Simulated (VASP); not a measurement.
# ScCd (Pm-3m) in VASP: notebook, part 2 of 2

VASP 6.6.1.

### 3 Vibrations by perturbation theory, PBEsol

This run uses another cell than the first one, of 21.18 Å³/atom.

Contents of INCAR:

```
SYSTEM = ScCd
ALGO = Normal
EDIFF = 1E-8
ENCUT = 520
GGA = PS
IBRION = 8
ISIF = 2
ISMEAR = -1
LASPH = .True.
LCHARG = .True.
LREAL = .False.
LWAVE = .False.
NELM = 80
NSW = 1
PREC = Accurate
SIGMA = 0.15
```

Contents of KPOINTS:

```
k-points
0
Gamma
  12 12 12
  0 0 0
```

Contents of POSCAR:

```
ScCd
1.0
    3.4859656759      0.0000000000      0.0000000000
    0.0000000000      3.4859656759      0.0000000000
    0.0000000000      0.0000000000      3.4859656759
Sc Cd
1 1
Direct
    0.5000000000      0.5000000000      0.5000000000
    0.0000000000      0.0000000000      0.0000000000
```

Potentials or basis: VASP PAW PBE potentials, release 64 (Sc_sv, Cd).

On the command line:

```console
> cat potpaw_PBE.64/Sc_sv/POTCAR potpaw_PBE.64/Cd/POTCAR > POTCAR
> mpirun -np 1 vasp_std > vasp.out
```

OUTCAR:

```text
SYSTEM = ScCd
   EDIFF = 1E-8
   ENCUT = 520
   GGA = PS
   IBRION = 8
   ISIF = 2
   ISMEAR = -1
   LASPH = .True.
   LREAL = .False.
   NELM = 80
   NSW = 1
   PREC = Accurate

 ion  position               nearest neighbor table
   1  0.500  0.500  0.500-   2 3.02   2 3.02   2 3.02   2 3.02   2 3.02   2 3.02   2 3.02   2 3.02

   2  0.000  0.000  0.000-   1 3.02   1 3.02   1 3.02   1 3.02   1 3.02   1 3.02   1 3.02   1 3.02

  LATTYP: Found a simple cubic cell.
 ALAT       =     3.4859656759

  Lattice vectors:

 A1 = (   3.4859656759,   0.0000000000,   0.0000000000)
 A2 = (   0.0000000000,   3.4859656759,   0.0000000000)
 A3 = (   0.0000000000,   0.0000000000,   3.4859656759)

Analysis of symmetry for initial positions (statically):
=====================================================================
 Subroutine PRICEL returns:
 Original cell was already a primitive cell.

 Routine SETGRP: Setting up the symmetry group for a
 simple cubic supercell.

 Subroutine GETGRP returns: Found 48 space group operations
 (whereof 48 operations were pure point group operations)
 out of a pool of 48 trial point group operations.

The static configuration has the point symmetry O_h .

Analysis of symmetry for dynamics (positions and initial velocities):
=====================================================================
 Subroutine PRICEL returns:
 Original cell was already a primitive cell.

 Routine SETGRP: Setting up the symmetry group for a
[... 619 lines left out ...]
      0.00000      0.00000      0.00000         0.000000      0.000000      0.000000
 -----------------------------------------------------------------------------------
    total drift:                                0.000000      0.000000      0.000000

  FREE ENERGIE OF THE ION-ELECTRON SYSTEM (eV)
  ---------------------------------------------------
  free  energy   TOTEN  =        -8.5438541899 eV

  energy  without entropy=       -8.4059755100  energy(sigma->0) =       -8.47491485

[... ionic steps 2 to 3 ...]

--------------------------------------- Ionic step        4  -------------------------------------------

------------------------ aborting loop because EDIFF is reached ----------------------------------------

[... ionic steps 5 to 6 ...]

--------------------------------------- Ionic step        7  -------------------------------------------

 Free energy of the ion-electron system (eV)
  ---------------------------------------------------
  ---------------------------------------------------
  free energy    TOTEN  =        -0.42499006 eV

  energy without entropy =       -0.42499004

------------------------ aborting loop because EDIFF is reached ----------------------------------------

 INTERNAL STRAIN TENSOR  FOR ION    2  DIRECTION 1   (eV/Angst):
 -----------------------------------------------------------------------------
     0.01564  0.00000  0.00000
     0.00000 -0.00232 -0.00000
    -0.00000 -0.00000 -0.00232

 INTERNAL STRAIN TENSOR FOR ION    2 for displacements in x,y,z  (eV/Angst):
          X           Y           Z          XY          YZ          ZX
  --------------------------------------------------------------------------------
  x     0.00000     0.00000     0.00000     0.00000     0.00000     0.00000
  y     0.00000     0.00000     0.00000     0.00000     0.00000     0.00000
  z     0.00000     0.00000     0.00000     0.00000     0.00000     0.00000

 SECOND DERIVATIVES (NOT SYMMETRIZED)
 ------------------------------------
               1X          1Y          1Z          2X          2Y          2Z
  1X    -3.735690    0.000000    0.000000    3.735690    0.000000    0.000000
  1Y     0.000000   -3.735690    0.000000    0.000000    3.735690    0.000000
  1Z     0.000000    0.000000   -3.735690    0.000000    0.000000    3.735690
  2X     3.768106    0.000000   -0.000000   -3.768106   -0.000000    0.000000
  2Y     0.000000    3.768106   -0.000000   -0.000000   -3.768106    0.000000
  2Z     0.000000    0.000000    3.768106   -0.000000   -0.000000   -3.768106

 Eigenvectors and eigenvalues of the dynamical matrix
 ----------------------------------------------------

   1 f  =    5.338671 THz    33.543862 2PiTHz  178.078912 cm-1    22.078961 meV
             X         Y         Z           dx          dy          dz
      1.742983  1.742983  1.742983    -0.844130    0.000000    0.000000
      0.000000  0.000000  0.000000     0.536138   -0.000000    0.000000
[... 21 lines left out ...]
   6 f/i=    0.010437 THz     0.065581 2PiTHz    0.348157 cm-1     0.043166 meV
             X         Y         Z           dx          dy          dz
      1.742983  1.742983  1.742983    -0.254166    0.230822   -0.411782
      0.000000  0.000000  0.000000    -0.400176    0.363421   -0.648337

--------------------------------------------------------------------------------------------------------

 ELASTIC MODULI CONTR FROM IONIC RELAXATION (kBar)
 Direction    XX          YY          ZZ          XY          YZ          ZX
 --------------------------------------------------------------------------------
 XX           0.0000      0.0000      0.0000      0.0000      0.0000      0.0000
 YY           0.0000      0.0000      0.0000      0.0000      0.0000      0.0000
 ZZ           0.0000      0.0000      0.0000      0.0000      0.0000      0.0000
 XY           0.0000      0.0000      0.0000      0.0000      0.0000      0.0000
 YZ           0.0000      0.0000      0.0000      0.0000      0.0000      0.0000
 ZX           0.0000      0.0000      0.0000      0.0000      0.0000      0.0000
 --------------------------------------------------------------------------------
```

stdout:

```text
POSCAR found type information on POSCAR ScCd
 POSCAR found :  2 types and       2 ions
 scaLAPACK will be used
 -----------------------------------------------------------------------------
|                                                                             |
|                                                                             |
|     You enforced a specific xc type in the INCAR file but a different       |
|     I HOPE YOU KNOW WHAT YOU ARE DOING!                                     |
|                                                                             |
 -----------------------------------------------------------------------------

 LDA part: xc-table for (Slater+PW92), standard interpolation
 POSCAR, INCAR and KPOINTS ok, starting setup
 FFT: planning ... GRIDC
 FFT: planning ... GRID_SOFT
 FFT: planning ... GRID
 WAVECAR not read
 entering main loop
 Linear response reoptimize wavefunctions to high precision
 Linear response DOF=           2
 Linear response progress:
 first order change of Fermi-energy   0.73260E-03
 force on displaced ion       1 direction 1 :  -3.736   0.000   0.000
 Linear response progress:
 first order change of Fermi-energy  -0.39596E-03
 force on displaced ion       2 direction 1 :  -3.768  -0.000  -0.000
 Linear response finished
```

Wall time 4.9 min (1 thread of Intel Xeon 6975P-C (Granite Rapids), shared host); peak memory 0.4 GiB.

What came out:

- Highest phonon frequency at Γ: 178 cm⁻¹

Phonon frequencies in cm⁻¹ (negative: imaginary):
| q point | frequencies |
| --- | --- |
| (0.000, 0.000, 0.000) | 0 0 0 178 178 178 |

Caveat: the PAW data sets were made with another functional, which shifts forces and pressure a little.

### 4 Vibrations by perturbation theory, PBEsol (21.60 Å³/atom)

This run uses another cell than the first one, of 21.60 Å³/atom.

Contents of INCAR:

```
ALGO = Normal ; EDIFF = 1E-8
ENCUT = 520 ; GGA = PS
IBRION = 8 ; ISIF = 2
ISMEAR = -1 ; LASPH = True
LCHARG = False ; LREAL = False
LWAVE = False ; NBANDS = 18
NELM = 60 ; NSW = 1
PREC = Accurate ; SIGMA = 0.15
```

Contents of KPOINTS:

```
k-points
0
Gamma
  12 12 12
```

Contents of POSCAR:

```
ScCd
1.0
    3.5090522141      0.0000000000      0.0000000000
    0.0000000000      3.5090522141      0.0000000000
    0.0000000000      0.0000000000      3.5090522141
Sc Cd
1 1
Direct
    0.5000000000      0.5000000000      0.5000000000
    0.0000000000      0.0000000000      0.0000000000
```

Potentials or basis: VASP PAW PBE potentials, release 64 (Sc_sv, Cd).

On the command line:

```console
> cat potpaw_PBE.64/Sc_sv/POTCAR potpaw_PBE.64/Cd/POTCAR > POTCAR
> mpirun -np 1 vasp_std > vasp.out
```

OUTCAR:

```text
EDIFF = 1E-8
   ENCUT = 520
   GGA = PS
   IBRION = 8
   ISIF = 2
   ISMEAR = -1
   LASPH = True
   LREAL = False
   NELM = 60
   NSW = 1
   PREC = Accurate

 ion  position               nearest neighbor table
   1  0.500  0.500  0.500-   2 3.04   2 3.04   2 3.04   2 3.04   2 3.04   2 3.04   2 3.04   2 3.04

   2  0.000  0.000  0.000-   1 3.04   1 3.04   1 3.04   1 3.04   1 3.04   1 3.04   1 3.04   1 3.04

  LATTYP: Found a simple cubic cell.
 ALAT       =     3.5090522141

  Lattice vectors:

[... 759 lines left out ...]
               1X          1Y          1Z          2X          2Y          2Z
  1X    -3.472030   -0.000000    0.000000    3.472030    0.000000   -0.000000
  1Y     0.000000   -3.472030    0.000000   -0.000000    3.472030   -0.000000
  1Z    -0.000000    0.000000   -3.472030    0.000000   -0.000000    3.472030
  2X     3.488324    0.000000    0.000000   -3.488324   -0.000000   -0.000000
  2Y     0.000000    3.488324    0.000000   -0.000000   -3.488324   -0.000000
  2Z     0.000000    0.000000    3.488324   -0.000000   -0.000000   -3.488324

 Eigenvectors and eigenvalues of the dynamical matrix
 ----------------------------------------------------

   1 f  =    5.143897 THz    32.320056 2PiTHz  171.581926 cm-1    21.273438 meV
             X         Y         Z           dx          dy          dz
      1.754526  1.754526  1.754526    -0.844611   -0.000030    0.000000
      0.000000  0.000000  0.000000     0.535381    0.000019    0.000000
[... 21 lines left out ...]
   6 f/i=    0.005445 THz     0.034212 2PiTHz    0.181627 cm-1     0.022519 meV
             X         Y         Z           dx          dy          dz
      1.754526  1.754526  1.754526    -0.532486   -0.055605   -0.000000
      0.000000  0.000000  0.000000    -0.840043   -0.087721    0.000000

--------------------------------------------------------------------------------------------------------

 ELASTIC MODULI CONTR FROM IONIC RELAXATION (kBar)
 Direction    XX          YY          ZZ          XY          YZ          ZX
 --------------------------------------------------------------------------------
 XX           0.0000      0.0000      0.0000      0.0000      0.0000      0.0000
 YY           0.0000      0.0000      0.0000      0.0000      0.0000      0.0000
 ZZ           0.0000      0.0000      0.0000      0.0000      0.0000      0.0000
 XY           0.0000      0.0000      0.0000      0.0000      0.0000      0.0000
 YZ           0.0000      0.0000      0.0000      0.0000      0.0000      0.0000
 ZX           0.0000      0.0000      0.0000      0.0000      0.0000      0.0000
 --------------------------------------------------------------------------------
```

OSZICAR:

```text
N       E                     dE             d eps       ncg     rms          rms(c)
DAV:   1     0.245927517963E+03    0.24593E+03   -0.12043E+04  3120   0.133E+03
DAV:   2     0.112897446451E+01   -0.24480E+03   -0.23951E+03  3136   0.417E+02
[... 46 lines left out ...]
RMM:   7    -0.425332457010E+00    0.31453E-05   -0.24584E-07 11555   0.328E-03    0.445E-04
RMM:   8    -0.425330261796E+00    0.21952E-05   -0.15459E-08 11491   0.843E-04    0.114E-04
RMM:   9    -0.425330278309E+00   -0.16513E-07   -0.22540E-09 12336   0.254E-04    0.319E-05
RMM:  10    -0.425330399790E+00   -0.12148E-06   -0.11008E-09 11966   0.806E-05    0.147E-05
RMM:  11    -0.425330437449E+00   -0.37659E-07   -0.99924E-10 11914   0.368E-05    0.559E-06
RMM:  12    -0.425330431436E+00    0.60131E-08   -0.10160E-09 11870   0.272E-05    0.868E-07
 Linear response finished
```

stdout:

```text
POSCAR found type information on POSCAR ScCd
 POSCAR found :  2 types and       2 ions
 scaLAPACK will be used
 -----------------------------------------------------------------------------
|                                                                             |
|                                                                             |
|     You enforced a specific xc type in the INCAR file but a different       |
|     I HOPE YOU KNOW WHAT YOU ARE DOING!                                     |
|                                                                             |
 -----------------------------------------------------------------------------

 LDA part: xc-table for (Slater+PW92), standard interpolation
 POSCAR, INCAR and KPOINTS ok, starting setup
 FFT: planning ... GRIDC
 FFT: planning ... GRID_SOFT
 FFT: planning ... GRID
 WAVECAR not read
 entering main loop
 Linear response reoptimize wavefunctions to high precision
 Linear response DOF=           2
 Linear response progress:
 first order change of Fermi-energy   0.73921E-03
 force on displaced ion       1 direction 1 :  -3.472   0.000  -0.000
 Linear response progress:
 first order change of Fermi-energy  -0.39921E-03
 force on displaced ion       2 direction 1 :  -3.488  -0.000   0.000
 Linear response finished
```

Wall time 5.1 min (1 thread of Intel Xeon 6975P-C (Granite Rapids), shared host); peak memory 0.43 GiB.

Results:

* Highest phonon frequency at Γ: 172 cm⁻¹

Phonon frequencies in cm⁻¹ (negative: imaginary):
```
              q point        frequencies
(0.000, 0.000, 0.000)  0 0 0 172 172 172
```

Caveat: the cell stands under pressure or tension, which shifts response properties; the PAW data sets were made with another functional, which shifts forces and pressure a little.
